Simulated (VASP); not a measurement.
# Ga15H2N16 (a cell with a defect) in VASP: a series of runs

The runs below take Ga15H2N16 (a cell with a defect) through single point, with PBE.

Program: VASP 6.6.1. These are calculated values, not measurements. Logs are shortened: lines on timing, memory, paths and dates and some standing lists are left out, and cuts for length are marked.

### 1 The cell of the first run

The cell holds a defect, 33 atoms: a = 6.437 Å, b = 6.437 Å, c = 10.487 Å, α = 90.00°, β = 90.00°, γ = 120.00°.

### 2 Single point, PBE

Input file INCAR:

```
SYSTEM = Ga15H2N16
PREC = Accurate ; ENCUT = 520
EDIFF = 1E-7 ; ISMEAR = 0
SIGMA = 0.01 ; LREAL = Auto
LASPH = .TRUE. ; NELM = 60
ALGO = Normal ; ISIF = 2
LWAVE = .FALSE. ; LCHARG = .FALSE.
GGA = PE ; NELECT = 278.0
NBANDS = 160
```

Input file KPOINTS:

```
Automatic mesh
0
Gamma
  1 1 1
  0.25 0.25 0.25
```

Input file POSCAR:

```
Ga15H2N16
1.0
    6.4372426900      0.0000000029      0.0000000000
   -3.2186213475      5.5748156986      0.0000000000
    0.0000000000      0.0000000000     10.4870679900
Ga N H
15 16 2
Direct
    0.3349113058      0.1664355005      0.2472507025
    0.1671150735      0.3391951734      0.5008413139
    0.3396006222      0.1659151332      0.7469517198
    0.1636536384      0.3325247015      0.9984099088
    0.3334146688      0.6664349686      0.2496106345
    0.1554304158      0.8276180189      0.4998617370
    0.3328490824      0.6645792312      0.7479725986
    0.1624484510      0.8326617595      0.9985848276
    0.8320385622      0.1654261658      0.2471673024
    0.8279635095      0.1651205664      0.7468969156
    0.6644300846      0.3333887423      0.9966368663
    0.8336967819      0.6660085387      0.2545631814
    0.6669895012      0.8253241126      0.4996274832
    0.8269663196      0.6522036790      0.7446186216
    0.6646990594      0.8322528704      0.9987049830
    0.3234072153      0.1671639659      0.4350184685
    0.1664391910      0.3332529711      0.1876473770
    0.3290729341      0.1652891934      0.9394083892
    0.1656423829      0.3303231059      0.6884007564
    0.3327903474      0.6699929705      0.4381647840
    0.1667807824      0.8325753543      0.1872394524
    0.3308406370      0.6659703937      0.9376829055
    0.1646602927      0.8303974843      0.6890233108
    0.8387259272      0.1629332610      0.4357109415
    0.6673865063      0.3337314585      0.1870509213
    0.8318064719      0.1646058451      0.9392530423
    0.6640614332      0.3258676408      0.6929746634
    0.8357972913      0.6751831915      0.4358543266
    0.6651080355      0.8318164241      0.1873207162
    0.8310911448      0.6668623737      0.9382525812
    0.6660885175      0.8297262949      0.6884349547
    0.4982895744      0.2760368116      0.4681915091
    0.7655524040      0.2619433653      0.4710648718
```

Potentials or basis: VASP PAW PBE potentials, release 64 (Ga_d, N, H).

Command:

```
> cat potpaw_PBE.64/Ga_d/POTCAR potpaw_PBE.64/N/POTCAR potpaw_PBE.64/H/POTCAR > POTCAR
> mpirun -np 1 vasp_std > vasp.out
```

OUTCAR:

```text
SYSTEM = Ga15H2N16
   PREC = Accurate
   ENCUT = 520
   EDIFF = 1E-7
   ISMEAR = 0
   LREAL = Auto
   LASPH = .TRUE.
   NELM = 60
   ISIF = 2
   GGA = PE
   NELECT = 278.0

 ion  position               nearest neighbor table
   1  0.335  0.166  0.247-  25 1.96  21 1.96  16 1.97  17 1.97
   2  0.167  0.339  0.501-  24 1.96  16 1.96  20 1.96  19 1.97
   3  0.340  0.166  0.747-  27 1.90  23 1.97  19 1.98  18 2.02
   4  0.164  0.333  0.998-  26 1.95  18 1.95  22 1.96  17 1.98
   5  0.333  0.666  0.250-  29 1.96  21 1.97  17 1.97  20 1.98
   6  0.155  0.828  0.500-  28 1.90  20 1.98  23 1.98  16 2.01
[... 18 lines left out ...]
  25  0.667  0.334  0.187-   1 1.96   9 1.96  12 1.98  11 2.00
  26  0.832  0.165  0.939-   4 1.95  15 1.95  11 1.97  10 2.02
  27  0.664  0.326  0.693-   3 1.90  10 1.90  14 1.90
  28  0.836  0.675  0.436-  13 1.90  12 1.90   6 1.90
  29  0.665  0.832  0.187-   5 1.96   9 1.96  15 1.98  12 1.99
  30  0.831  0.667  0.938-   8 1.95  15 1.96  11 1.96  14 2.03
  31  0.666  0.830  0.688-   7 1.96  10 1.97  14 1.98  13 1.98
  32  0.498  0.276  0.468-  16 1.04
  33  0.766  0.262  0.471-  24 1.03

  LATTYP: Found a hexagonal cell.
 ALAT       =     6.4372426900
 C/A-ratio  =     1.6291242221

  Lattice vectors:

 A1 = (   6.4372426900,   0.0000000029,   0.0000000000)
 A2 = (  -3.2186213475,   5.5748156986,   0.0000000000)
 A3 = (   0.0000000000,   0.0000000000,  10.4870679900)

Analysis of symmetry for initial positions (statically):
=====================================================================
 Subroutine PRICEL returns:
 Original cell was already a primitive cell.

 Routine SETGRP: Setting up the symmetry group for a
 hexagonal supercell.

 Subroutine GETGRP returns: Found  1 space group operations
 (whereof  1 operations were pure point group operations)
 out of a pool of 24 trial point group operations.

The static configuration has the point symmetry C_1 .

Analysis of symmetry for dynamics (positions and initial velocities):
=====================================================================
 Subroutine PRICEL returns:
 Original cell was already a primitive cell.

 Routine SETGRP: Setting up the symmetry group for a
 hexagonal supercell.

 Subroutine GETGRP returns: Found  1 space group operations
 (whereof  1 operations were pure point group operations)
 out of a pool of 24 trial point group operations.

The dynamic configuration has the point symmetry C_1 .

 Subroutine INISYM returns: Found  1 space group operations
 (whereof  1 operations are pure point group operations),
 and found     1 'primitive' translations

----------------------------------------------------------------------------------------

                                     Primitive cell

  volume of cell :     376.3436

  direct lattice vectors                    reciprocal lattice vectors
     6.437242690  0.000000003  0.000000000     0.155346015  0.089689064  0.000000000
    -3.218621348  5.574815699  0.000000000    -0.000000000  0.179378127  0.000000000
     0.000000000  0.000000000 10.487067990     0.000000000  0.000000000  0.095355537

  length of vectors
     6.437242690  6.437242690 10.487067990     0.179378127  0.179378127  0.095355537

  position of ions in fractional coordinates (direct lattice)
     0.334911306  0.166435501  0.247250702
     0.167115073  0.339195173  0.500841314
     0.339600622  0.165915133  0.746951720
     0.163653638  0.332524701  0.998409909
     0.333414669  0.666434969  0.249610635
     0.155430416  0.827618019  0.499861737
[... 25 lines left out ...]
     0.498289574  0.276036812  0.468191509
     0.765552404  0.261943365  0.471064872

  ion indices of the primitive-cell ions
   primitive index   ion index
                 1           1
                 2           2
                 3           3
                 4           4
                 5           5
                 6           6
[... 25 lines left out ...]
                32          32
                33          33

----------------------------------------------------------------------------------------

 KPOINTS: Automatic mesh

Automatic generation of k-mesh.
 Grid dimensions read from file:
 generate k-points for:    1    1    1

 Generating k-lattice:

  Cartesian coordinates                     Fractional coordinates (reciprocal lattice)
     0.155346015  0.089689064  0.000000000     1.000000000  0.000000000  0.000000000
    -0.000000000  0.179378127  0.000000000    -0.000000000  1.000000000  0.000000000
     0.000000000  0.000000000  0.095355537     0.000000000  0.000000000  1.000000000

  Length of vectors
     0.179378127  0.179378127  0.095355537

  Shift w.r.t. Gamma in fractional coordinates (k-lattice)
     0.250000000  0.250000000  0.250000000

 Subroutine IBZKPT returns following result:
 ===========================================

 Found      6 irreducible k-points:

 Following reciprocal coordinates:
            Coordinates               Weight
  0.250000  0.250000  0.250000      2.000000
 -0.250000  0.500000  0.250000      2.000000
  0.500000  0.250000  0.250000      2.000000
 -0.250000 -0.250000  0.250000      2.000000
  0.250000  0.500000  0.250000      2.000000
  0.500000 -0.250000  0.250000      2.000000
   k-points           NKPTS =      6   k-points in BZ     NKDIM =      6   number of bands    NBANDS=    160
   number of dos      NEDOS =    301   number of ions     NIONS =     33
   total plane-waves  NPLWV = 184320
   dimension x,y,z NGX =    48 NGY =   48 NGZ =   80
   dimension x,y,z NGXF=    96 NGYF=   96 NGZF=  160
   ions per type =              15  16   2
   NGX,Y,Z   is equivalent  to a cutoff of  12.40, 12.40, 12.68 a.u.
   NGXF,Y,Z  is equivalent  to a cutoff of  24.79, 24.79, 25.36 a.u.
 SYSTEM =  Ga15H2N16
   PREC   = accura    normal or accurate (medium, high low for compatibility)
   ISTART =      0    job   : 0-new  1-cont  2-samecut
   ICHARG =      2    charge: 1-file 2-atom 10-const
   ISPIN  =      1    spin polarized calculation?
   LNONCOLLINEAR =      F non collinear calculations
   LSORBIT =      F    spin-orbit coupling
   LASPH  =      T    aspherical Exc in radial PAW
   ENCUT  =  520.0 eV  38.22 Ry    6.18 a.u.  11.97 11.97 19.50*2*pi/ulx,y,z
   NELM   =     60;   NELMIN=  2; NELMDL= -5     # of ELM steps
   EDIFF  = 0.1E-06   stopping-criterion for ELM
   LREAL  =      T    real-space projection
   EDIFFG = 0.1E-05   stopping-criterion for IOM
   NSW    =      0    number of steps for IOM
   IBRION =     -1    ionic relax: 0-MD 1-quasi-New 2-CG
   NFREE  =      0    steps in history (QN), initial steepest desc. (CG)
   ISIF   =      2    stress and relaxation
   ISYM   =      2    0-nonsym 1-usesym 2-fastsym
   POTIM  = 0.5000    time-step for ionic-motion
   TEBEG  =    0.0;   TEEND  =   0.0 temperature during run
   PSTRESS=    0.0 pullay stress
   NELECT =     278.0000    total number of electrons
   NUPDOWN=      -1.0000    fix difference up-down
   EMIN   =  10.00;   EMAX   =-10.00  energy-range for DOS
   EFERMI =   0.00;   METHOD = LEGACY
   ISMEAR =     0;   SIGMA  =   0.01  broadening in eV -4-tet -1-fermi 0-gaus
   EFERMI_NEDOS =   21; number of points for ismear=-14 and -15
   IALGO  =     38    algorithm
   IMIX   =      4    mixing-type and parameters
     AMIX     =   0.40;   BMIX     =  1.00
     AMIX_MAG =   1.60;   BMIX_MAG =  1.00
  volume/ion in A,a.u.               =      11.40        76.96
  Fermi-wavevector in a.u.,A,eV,Ry     =   1.479886  2.796579 29.797611  2.190063
  Thomas-Fermi vector in A             =   2.593988
   LORBIT       =      0    0 simple, 1 ext, 2 COOP (PROOUT), +10 PAW based schemes
   GGA     = PE    functional components
   LHFCALC =     F    Hartree Fock is set to
   AEXX    =    0.0000 exact exchange contribution
   IVDW    =     0    specifies the selected vdW correction
   LEPSILON=     F    determine dielectric tensor
   LRPA    =     F    only Hartree local field effects (RPA)
 non-spin polarized calculation
 Gauss-broadening in eV      SIGMA  =   0.01
  energy-cutoff  :      520.00
  volume of cell :      376.34
 maximum number of plane-waves:     10144
   NGX = 23   NGY = 23   NGZ = 39

 number of electron     277.9999975 magnetization

 Free energy of the ion-electron system (eV)
  ---------------------------------------------------
  ext. energy  EPLUGINS =         0.00000000
  ---------------------------------------------------
  free energy    TOTEN  =      -194.86426327 eV

  energy without entropy =     -194.86426327  energy(sigma->0) =     -194.86426327

 E-fermi :   4.9964     XC(G=0): -11.3720

 val. band max:        4.9511504217   @ k =   0.5000   0.2500   0.2500
 cond. band min:       8.6030904216   @ k =   0.5000   0.2500   0.2500
 fundamental gap:      3.6519399999
 Fermi energy:         4.9963867213

 k-point     1 :       0.2500    0.2500    0.2500
  band No.  band energies     occupation
      1     -11.1270      2.00000
      2     -10.8484      2.00000
      3     -10.7134      2.00000
      4     -10.5410      2.00000
      5     -10.4839      2.00000
      6     -10.4493      2.00000
[... 143 lines left out ...]
    150      10.6525      0.00000
    151      10.7391      0.00000

 k-point     2 :      -0.2500    0.5000    0.2500
  band No.  band energies     occupation
      1     -11.1290      2.00000
      2     -10.8449      2.00000
      3     -10.7167      2.00000
      4     -10.5407      2.00000
      5     -10.4812      2.00000
      6     -10.4521      2.00000
[... 143 lines left out ...]
    150      10.6447      0.00000
    151      10.7346      0.00000

 k-point     3 :       0.5000    0.2500    0.2500
  band No.  band energies     occupation
      1     -11.0589      2.00000
      2     -10.9523      2.00000
      3     -10.7018      2.00000
      4     -10.5169      2.00000
      5     -10.4838      2.00000
      6     -10.4619      2.00000
[... 143 lines left out ...]
    150      10.6479      0.00000
    151      10.7813      0.00000

 k-point     4 :      -0.2500   -0.2500    0.2500
  band No.  band energies     occupation
      1     -11.1268      2.00000
      2     -10.8481      2.00000
      3     -10.7180      2.00000
      4     -10.5244      2.00000
      5     -10.4903      2.00000
      6     -10.4606      2.00000
[... 143 lines left out ...]
    150      10.7149      0.00000
    151      10.7772      0.00000

 k-point     5 :       0.2500    0.5000    0.2500
  band No.  band energies     occupation
      1     -11.1287      2.00000
      2     -10.8457      2.00000
      3     -10.7195      2.00000
      4     -10.5224      2.00000
      5     -10.4915      2.00000
      6     -10.4626      2.00000
[... 143 lines left out ...]
    150      10.7148      0.00000
    151      10.7645      0.00000

 k-point     6 :       0.5000   -0.2500    0.2500
  band No.  band energies     occupation
      1     -11.0586      2.00000
      2     -10.9531      2.00000
      3     -10.7010      2.00000
      4     -10.5160      2.00000
      5     -10.4827      2.00000
      6     -10.4648      2.00000
[... 143 lines left out ...]
    150      10.6524      0.00000
    151      10.7726      0.00000
 [bands above 151 left out]

------------------------ aborting loop because EDIFF is reached ----------------------------------------

  FORCE on cell =-STRESS in cart. coord.  units (eV):
  Direction    XX          YY          ZZ          XY          YZ          ZX
  --------------------------------------------------------------------------------------
  -------------------------------------------------------------------------------------
  Total        7.3119668      5.2535313     13.4771538     -0.3707740     -0.7595220      0.0253382
  in kB       31.1286517     22.3654390     57.3752098     -1.5784664     -3.2334525      0.1078702
  external PRESSURE =      36.9564335 kB  Pullay stress =       0.0000000 kB

 VOLUME and BASIS-vectors are now :
 -----------------------------------------------------------------------------
  energy-cutoff  :      520.00
  volume of cell :      376.34
      direct lattice vectors                 reciprocal lattice vectors
     6.437242690  0.000000003  0.000000000     0.155346015  0.089689064  0.000000000
    -3.218621348  5.574815699  0.000000000    -0.000000000  0.179378127  0.000000000
     0.000000000  0.000000000 10.487067990     0.000000000  0.000000000  0.095355537

 POSITION                                       TOTAL-FORCE (eV/Angst)
 -----------------------------------------------------------------------------------
      1.62021      0.92785      2.59293        -0.047799      0.018970     -0.035962
     -0.01598      1.89095      5.25236        -0.001364     -0.019661      0.009266
      1.65207      0.92495      7.83333        -0.035033      0.052234     -0.018722
     -0.01679      1.85376     10.47039         0.053440     -0.031884     -0.007062
      0.00127      3.71525      2.61768        -0.060279      0.041085      0.008087
     -1.66325      4.61382      5.24208         0.030228     -0.024619     -0.022902
[... 25 lines left out ...]
      2.31915      1.53885      4.90996        -0.121079     -0.187318     -0.024565
      4.08495      1.46029      4.94009        -0.100011      0.111146      0.030990
 -----------------------------------------------------------------------------------
    total drift:                               -0.000524      0.001427     -0.004754

  FREE ENERGIE OF THE ION-ELECTRON SYSTEM (eV)
  ---------------------------------------------------
  free  energy   TOTEN  =      -194.8642632739 eV

  energy  without entropy=     -194.8642632739  energy(sigma->0) =     -194.86426327
```

It took 11 min on 1 thread of Intel Xeon 6975P-C (Granite Rapids), shared host; peak memory 0.57 GiB.

Results:

- Free energy: -194.8643 eV
- Largest force: 0.224 eV/Å

Forces on the atoms (eV/Å):
```
Ga  -0.048  0.019 -0.036
Ga  -0.001 -0.020  0.009
Ga  -0.035  0.052 -0.019
Ga   0.053 -0.032 -0.007
Ga  -0.060  0.041  0.008
Ga   0.030 -0.025 -0.023
Ga  -0.031  0.033  0.000
Ga   0.054 -0.019  0.000
Ga  -0.059  0.038  0.040
Ga  -0.048  0.042  0.002
Ga   0.054 -0.035 -0.013
Ga  -0.054  0.033  0.021
Ga   0.055 -0.037 -0.008
Ga  -0.063  0.017 -0.025
Ga   0.053 -0.017  0.002
N    0.172  0.070  0.089
N    0.002 -0.013  0.001
N   -0.002 -0.018  0.004
N    0.002 -0.020  0.029
N   -0.005  0.019 -0.007
N    0.011 -0.002 -0.001
N   -0.013  0.001  0.008
N   -0.002 -0.005 -0.049
N    0.073 -0.045 -0.086
N   -0.021 -0.014  0.003
N    0.006 -0.002  0.032
N   -0.020  0.019 -0.007
N    0.074  0.008  0.002
N    0.021  0.005 -0.015
N    0.020  0.001 -0.002
N    0.003 -0.018  0.043
H   -0.121 -0.187 -0.025
H   -0.100  0.111  0.031
```

Levels at points of the mesh, in eV from the Fermi level:
| k point | band 137 | band 138 | band 139 | band 140 | band 141 | band 142 |
| --- | --- | --- | --- | --- | --- | --- |
| (0.25, 0.25, 0.25) | -1.07 | -0.70 | -0.06 | 3.63 | 4.40 | 4.50 |

Caveat: the k points lie up to 1.13 Å⁻¹ apart; the cell carries a net charge on a neutralising background, which shifts energy and pressure; the cell is charged against a uniform background, so pressure and absolute levels hang on convention.

### 3 Single point, PBE

Input file INCAR:

```
PREC = Accurate ; ENCUT = 520
EDIFF = 1E-7 ; ISMEAR = 0
SIGMA = 0.01 ; LREAL = Auto
LASPH = True ; NELM = 100
ALGO = Normal ; ISIF = 2
LWAVE = False ; LCHARG = False
GGA = PE ; NELECT = 276.0
NBANDS = 160
```

KPOINTS is that of step 2.

Input file POSCAR:

```
Ga15H2N16
1.0
    6.4372426900      0.0000000029      0.0000000000
   -3.2186213475      5.5748156986      0.0000000000
    0.0000000000      0.0000000000     10.4870679900
Ga N H
15 16 2
Direct
    0.3298279226      0.1609208976      0.2468772812
    0.1652570318      0.3381974039      0.5000469384
    0.3316684453      0.1662849729      0.7475842298
    0.1630498057      0.3348026961      0.9982321332
    0.3310216903      0.6619636889      0.2488618444
    0.1619649868      0.8296163107      0.5006616441
    0.3325831843      0.6670267210      0.7500112958
    0.1622672167      0.8332026536      0.9992101436
    0.8314763903      0.1614418237      0.2462617666
    0.8340813710      0.1654033073      0.7465730076
    0.6618671762      0.3336164654      0.9985951521
    0.8295984895      0.6558123671      0.2506427386
    0.6602619001      0.8255851111      0.5003667335
    0.8349661588      0.6702616788      0.7482557966
    0.6608323633      0.8314901664      0.9982032466
    0.3164186212      0.1617932038      0.4349997431
    0.1639880305      0.3286799390      0.1872959001
    0.3291193863      0.1671398856      0.9392241979
    0.1667165359      0.3344716491      0.6884382314
    0.3303610481      0.6672460975      0.4381087587
    0.1630402232      0.8269858021      0.1885806213
    0.3289375847      0.6669215832      0.9387387393
    0.1670022596      0.8342749745      0.6893141321
    0.8371479344      0.1604389230      0.4352931366
    0.6628950068      0.3262972601      0.1877231373
    0.8280231457      0.1662062785      0.9389432754
    0.6686743486      0.3364936368      0.7035580498
    0.8377495830      0.6815776279      0.4358366725
    0.6650231119      0.8277939960      0.1880417030
    0.8294261170      0.6671503504      0.9391551629
    0.6649199459      0.8332715080      0.6889677395
    0.4913590968      0.2654715229      0.4671467528
    0.7589092573      0.2551848166      0.4687978505
```

Potentials or basis: VASP PAW PBE potentials, release 64 (Ga_d, N, H).

Command:

```
> cat potpaw_PBE.64/Ga_d/POTCAR potpaw_PBE.64/N/POTCAR potpaw_PBE.64/H/POTCAR > POTCAR
> mpirun -np 1 vasp_std > vasp.out
```

It took 12 min on 1 thread of Intel Xeon 6975P-C (Granite Rapids), shared host; peak memory 0.57 GiB.

Results (log left out):

| Quantity | Value |
| --- | --- |
| Free energy | -203.8533 eV |
| Largest force | 0.261 eV/Å |

Forces on the atoms (eV/Å):
```
Ga  -0.055  0.020 -0.111
Ga  -0.060 -0.032  0.062
Ga  -0.095  0.037  0.008
Ga  -0.026 -0.020  0.014
Ga   0.050  0.041 -0.057
Ga  -0.006 -0.160  0.020
Ga  -0.038 -0.008  0.030
Ga   0.105 -0.082 -0.004
Ga  -0.063 -0.053 -0.009
Ga   0.021  0.013  0.096
Ga   0.100 -0.051  0.019
Ga  -0.182  0.052 -0.021
Ga   0.004  0.032  0.025
Ga  -0.066  0.040 -0.067
Ga   0.023  0.016  0.093
N    0.183  0.157  0.100
N    0.009  0.065 -0.017
N    0.036 -0.018 -0.080
N    0.014 -0.007 -0.015
N   -0.003  0.033 -0.002
N   -0.009  0.056 -0.033
N   -0.015 -0.003 -0.048
N    0.011  0.025 -0.056
N    0.152 -0.117  0.014
N   -0.038  0.026  0.020
N    0.055  0.042 -0.072
N   -0.067  0.022  0.027
N    0.135  0.010  0.048
N   -0.044 -0.067  0.032
N    0.036 -0.016 -0.010
N    0.018 -0.005 -0.012
H   -0.064 -0.144 -0.017
H   -0.123  0.097  0.024
```

Levels at points of the mesh, in eV from the Fermi level:
```
           k point  band 135  band 136  band 137  band 138  band 139  band 140  band 141  band 142
(0.25, 0.25, 0.25)     -0.62     -0.36     -0.31     -0.24      0.17      4.56      5.34      5.50
```

Caveat: the k points lie up to 1.13 Å⁻¹ apart; the cell carries a net charge on a neutralising background, which shifts energy and pressure; the cell is charged against a uniform background, so pressure and absolute levels hang on convention.

(Continued in part 2 of 2.)
